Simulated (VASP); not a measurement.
Here is a VASP 6.6.1 calculation.

The input INCAR:

```
PREC = Accurate ; ENCUT = 600
EDIFF = 1E-6 ; ISMEAR = -1
SIGMA = 0.05 ; LREAL = F
LASPH = T ; NELM = 100
ALGO = Normal ; ISIF = 3
LWAVE = F ; LCHARG = F
GGA = B5 ; ALDAX = 1.0
AGGAX = 1.0 ; AGGAC = 1.0
ALDAC = 0.0 ; IVDW = 12
VDW_S6 = 1.0 ; VDW_S8 = 2.6996
VDW_A1 = 0.4298 ; VDW_A2 = 4.2359
IBRION = 2 ; NSW = 60
EDIFFG = -0.005
```

Contents of KPOINTS:

```
regular mesh
0
Gamma
  8 8 8
```

File POSCAR:

```
YSb
1.0
    0.0000000000      3.0950000000      3.0950000000
    3.0950000000      0.0000000000      3.0950000000
    3.0950000000      3.0950000000      0.0000000000
Sb Y
1 1
Direct
    0.0000000000      0.0000000000      0.0000000000
    0.5000000000      0.5000000000      0.5000000000
```

Potentials or basis: VASP PAW PBE potentials, release 64 (Sb, Y_sv).

Launch:

```sh
$ cat potpaw_PBE.64/Sb/POTCAR potpaw_PBE.64/Y_sv/POTCAR > POTCAR
$ mpirun -np 1 vasp_std > vasp.out
```

(1) Estimate the space group after relaxing (to 0.05 Å).

(2) Predict the dispersion energy per atom.

Results:

(1) Fm-3m (No. 225).

(2) -1.066 eV.

The BLYP+D3(BJ) cell relaxation behind this (2 atoms in its input) took 98 s of wall time on one MPI rank of AMD EPYC 9R45 (Zen 5). The host was shared with other jobs, which can slow a run.
